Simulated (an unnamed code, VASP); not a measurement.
# MoP: VASP beside the unnamed code, part 2 of 2

Wanted: the spread between two codes on one cell, functional and k mesh. The cell is taken from a series of runs on this material, whose earlier steps may have relaxed, scaled, displaced or heated it; both programs get it as it stands.

VASP 6.6.1 and the unnamed code.

So far: Set-up; the unnamed code: zone-centre phonons, PBE with D3(BJ); VASP: zone-centre phonons, PBE with D3(BJ); Differences.

### 5. The unnamed code: zone-centre phonons, PBEsol

Level of this step: the unnamed code beside VASP: Kohn-Sham DFT, plane waves, PBEsol (unnamed code).

Second derivatives magnify differences that forces hide, and they need a tight electronic threshold. The cell compared in this pair holds 28.26 Å³, against 28.13 Å³ for the pair before.

The cell is taken from a series of runs on this material, whose earlier steps may have relaxed, scaled, displaced or heated it; both programs get it as it stands.

input.yaml reads:

```yaml
crystal:
  lattice:
    - [3.2063548043, 0.0, 0.0]
    - [-1.6031774021, 2.7767847141, 0.0]
    - [0.0, 0.0, 3.1735656132]
  atoms:
    - { symbol: Mo, position: [0.0, 0.0, 0.0] }
    - { symbol: P, position: [0.3333333333, 0.6666666667, 0.5] }
kpoints:
  mp_grid: { grid: [15, 15, 16] }
hamiltonian:
  xc: pbesol
scf:
  occupations: { method: methfessel_paxton, width: 0.2 }
output:
  eigenvalues: true
phonons:
  method: dfpt
```

On the command line:

```sh
$ dft run input.yaml --threads 4 --pin off --max-ram 14336MiB --backend cpu --events-out ev --progress --plain --runs-dir out
```

Numbers of over 12 decimals in the logs are rounded to 6 here.

The program printed:

```text
[...]
Crystal: 2 atoms, lattice volume = 28.255 Å³
Basis set: ecut = 420 eV, 551 PW (Γ), exchange–correlation on 48×48×48 points (8 copies of the dense FFT grid, shifted against one another)
Bands: 14, of which v1, the nominal top of the filled ones, is band 10 counted from 1 (9 counted from 0)
Symmetry: 12 space group operations
k-points: 576 of 3600 (irreducible under 4 space group operations, time reversal used)
[...]
k-point 2: bands = [... 6 lower, 14.2383, 14.2383, 16.7263, 17.1768, 17.1768, 22.1056, 22.1056, 23.2282]
  k-point 575: bands = [... 6 lower, 11.4218, 14.0043, 15.4629, 19.1314, 19.4001, 20.5106, 23.5514, 23.6308]
[...]
ASR residual: 2.263e-4 → 0.000e0 eV/Å²; symmetrization residual: 4.052e-6 eV/Å²
  ASR residual per site (eV/Å²): 2.26e-4 3.71e-5
  Γ frequencies (cm⁻¹): 0.00 0.00 0.00 410.15 410.15 411.32
[...]
[key lines of the parts left out:]
SCF converged after 7 iterations
Free energy (F): -5639.036543 eV
Fermi energy:    17.467040 eV
```

Wall time 24 s (4 threads of Arm Neoverse V1, shared host); peak memory 0.89 GiB.

### 6. VASP: zone-centre phonons, PBEsol

The same cell, functional, mesh and smearing now go to VASP, with its own data sets.

INCAR reads:

```
SYSTEM = MoP
PREC = Accurate
ENCUT = 500
EDIFF = 1E-08
NELM = 120
ISMEAR = 1
SIGMA = 0.2
LREAL = .FALSE.
ALGO = Normal
GGA = PS
NBANDS = 15
LASPH = .TRUE.
LORBIT = 11
LWAVE = .FALSE.
LCHARG = .FALSE.
ISIF = 2
IBRION = 8
GGA_COMPAT = .FALSE.
KPAR = 2
```

POSCAR reads:

```
MoP
1.0
    3.2063548043      0.0000000000      0.0000000000
   -1.6031774021      2.7767847141      0.0000000000
    0.0000000000      0.0000000000      3.1735656132
Mo P
1 1
Direct
    0.0000000000      0.0000000000      0.0000000000
    0.3333333333      0.6666666667      0.5000000000
```

KPOINTS reads:

```
Automatic mesh
0
Gamma
15 15 16
0 0 0
```

The projector-augmented-wave data sets are Mo_sv and P (PBE family, release 64).

On the command line:

```sh
$ mpirun -np 2 vasp_std
```

The program printed:

```text
[banner, memory and clock lines left out]
running    2 mpi-ranks, on    1 nodes
[...]
|                                                                             |
|               ----> ADVICE to this user running VASP <----                  |
|                                                                             |
|     You enforced a specific xc type in the INCAR file but a different       |
|     [... a line on the potential file left out ...]
|     I HOPE YOU KNOW WHAT YOU ARE DOING!                                     |
|                                                                             |

 LDA part: xc-table for (Slater+PW92), standard interpolation
 POSCAR, INCAR and KPOINTS ok, starting setup
[...]
entering main loop
       N       E                     dE             d eps       ncg     rms          rms(c)
DAV:   1     0.115174948102E+03    0.11517E+03   -0.98026E+03  7298   0.117E+03
DAV:   2    -0.177041555446E+02   -0.13288E+03   -0.12983E+03  9075   0.324E+02
[...]
RMM:   8    -0.424817893067E-01   -0.28278E-07    0.27492E-08 55712   0.214E-04    0.136E-04
RMM:   9    -0.424818136399E-01   -0.24333E-07   -0.24618E-08 51740   0.558E-05    0.554E-06
RMM:  10    -0.424818127348E-01    0.90508E-09    0.10068E-08 52634   0.152E-05    0.255E-06
 first order change of Fermi-energy   0.46230E-04
 force on displaced ion       2 direction 1 : -14.523  -0.000   0.000
 Linear response progress:
  Degree of freedom:   4/  4
       N       E                     dE             d eps       ncg     rms          rms(c)
RMM:   1    -0.574183752941E-01   -0.57418E-01   -0.35266E-02 26626   0.162E+00
RMM:   2    -0.480618154082E-01    0.93566E-02   -0.37535E-03 18107   0.377E-01    0.121E-01
RMM:   3    -0.482714946798E-01   -0.20968E-03   -0.50625E-04 17502   0.122E-01    0.548E-02
RMM:   4    -0.485895590364E-01   -0.31806E-03   -0.18390E-04 18719   0.750E-02    0.154E-02
[...]
RMM:  10    -0.486117651174E-01    0.27104E-07    0.29665E-08 18620   0.341E-05    0.907E-06
RMM:  11    -0.486117996938E-01   -0.34576E-07    0.74834E-09 18425   0.196E-05    0.800E-07
RMM:  12    -0.486117944445E-01    0.52493E-08    0.94323E-09 18227   0.404E-06    0.477E-07
 first order change of Fermi-energy  -0.58109E-03
 force on displaced ion       2 direction 3 :   0.000  -0.000 -14.642
 Linear response finished
```

OUTCAR, selected parts (step 6):

```text
  Total        0.0596711      0.0596711      0.0758123      0.0000000     -0.0000000      0.0000000
  in kB        3.3835543      3.3835543      4.2988182      0.0000000     -0.0000000      0.0000000
  external PRESSURE =       3.6886423 kB  Pullay stress =       0.0000000 kB

 POSITION                                       TOTAL-FORCE (eV/Angst)
 -----------------------------------------------------------------------------------
      0.00000      0.00000      0.00000        -0.000000      0.000000      0.000000
     -0.00000      1.85119      1.58678         0.000000      0.000000      0.000000
 -----------------------------------------------------------------------------------
    total drift:                               -0.000000      0.000000      0.000000

[... 1 part as in an earlier step ...]

[... 1 further part left out ...]
```

### 7. Differences

What differs besides the data sets and the points named for the pairs above, as far as they apply: the unnamed code makes its cores anew for this functional, VASP keeps those of its PBE data sets. Total energies have different zeros and are not compared.

Both answers:

```tsv
quantity	unnamed code	VASP	difference
optical mode 1 to 2 (cm⁻¹)	410.1	410.7	-0.13 %
optical mode 3 (cm⁻¹)	411.3	412.4	-0.25 %
```

Modes are paired by rising frequency, not by their patterns, so a pair may set unlike modes beside each other; they are those without the splitting of longitudinal modes.

### 8. Summary of results

| Quantity | Value |
| --- | --- |
| r.m.s. difference of the optical zone-centre modes, each program's sorted by frequency (zone-centre phonons, PBE with D3(BJ)) | 0.034 cm⁻¹ |
| r.m.s. difference of the optical zone-centre modes, each program's sorted by frequency (zone-centre phonons, PBEsol) | 0.74 cm⁻¹ |

In words: The r.m.s. difference of the optical zone-centre modes, each program's sorted by frequency is 0.034 cm⁻¹ (zone-centre phonons, PBE with D3(BJ)). Such differences can come from data sets, numerical settings and the points named under the comparisons, not from the functional's error against experiment.

[Lines on the potential files, build, host, timing and source positions are cut from VASP's logs without a mark.]

[Logs are printed without paths, hosts, clocks, repeated set-up lines and the standing remarks that a program may print on its own settings, such as how far it seeks lower states.]

[Hosts, paths, dates, database ids (printed as entryN), source tags and the programs' standing remarks are cut or masked in the printed files.]

[VASP runs that did not converge can be left out without a line of their own.]
